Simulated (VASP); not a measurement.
Here is the system:

```
CELL_PARAMETERS angstrom
      0.00000     2.72925     2.72925
      2.72925     0.00000     2.72925
      2.72925     2.72925     0.00000
ATOMIC_POSITIONS crystal
  Li 0.00000 0.00000 0.00000
  Br 0.50000 0.50000 0.50000
```

These are r2SCAN meta-GGA, VASP's PBE PAW potentials (set 64) (plane waves; VASP) values and carry that method's errors. Run with 520 eV cut-off, 9×9×9 Γ-centred mesh, tetrahedra with Blöchl corrections, potentials Li_sv Br.

### Question
Give the energies of bands 3 to 8 at the high-symmetry points, in eV from the valence-band maximum.

### Answer

```tsv
band	Γ	X	U	L	W
3	0.00	-3.02	-2.60	-2.99	-2.24
4	0.00	-1.20	-1.92	-0.29	-2.24
5	0.00	-1.20	-0.91	-0.29	-1.19
6	5.99	7.12	7.45	6.40	8.97
7	11.23	7.70	9.56	8.89	9.51
8	11.23	12.92	11.30	8.89	10.29
```

The gap is indirect, 5.99 eV, from the valence maximum at K-Γ at 0.78 to the conduction minimum at Γ.

Measured: gap 7.60 eV (computed value off by -1.61 eV), as given by Abedi et al., (2022), arXiv:2211.14644.

The compound is LiBr in the rock salt structure. It was relaxed first.
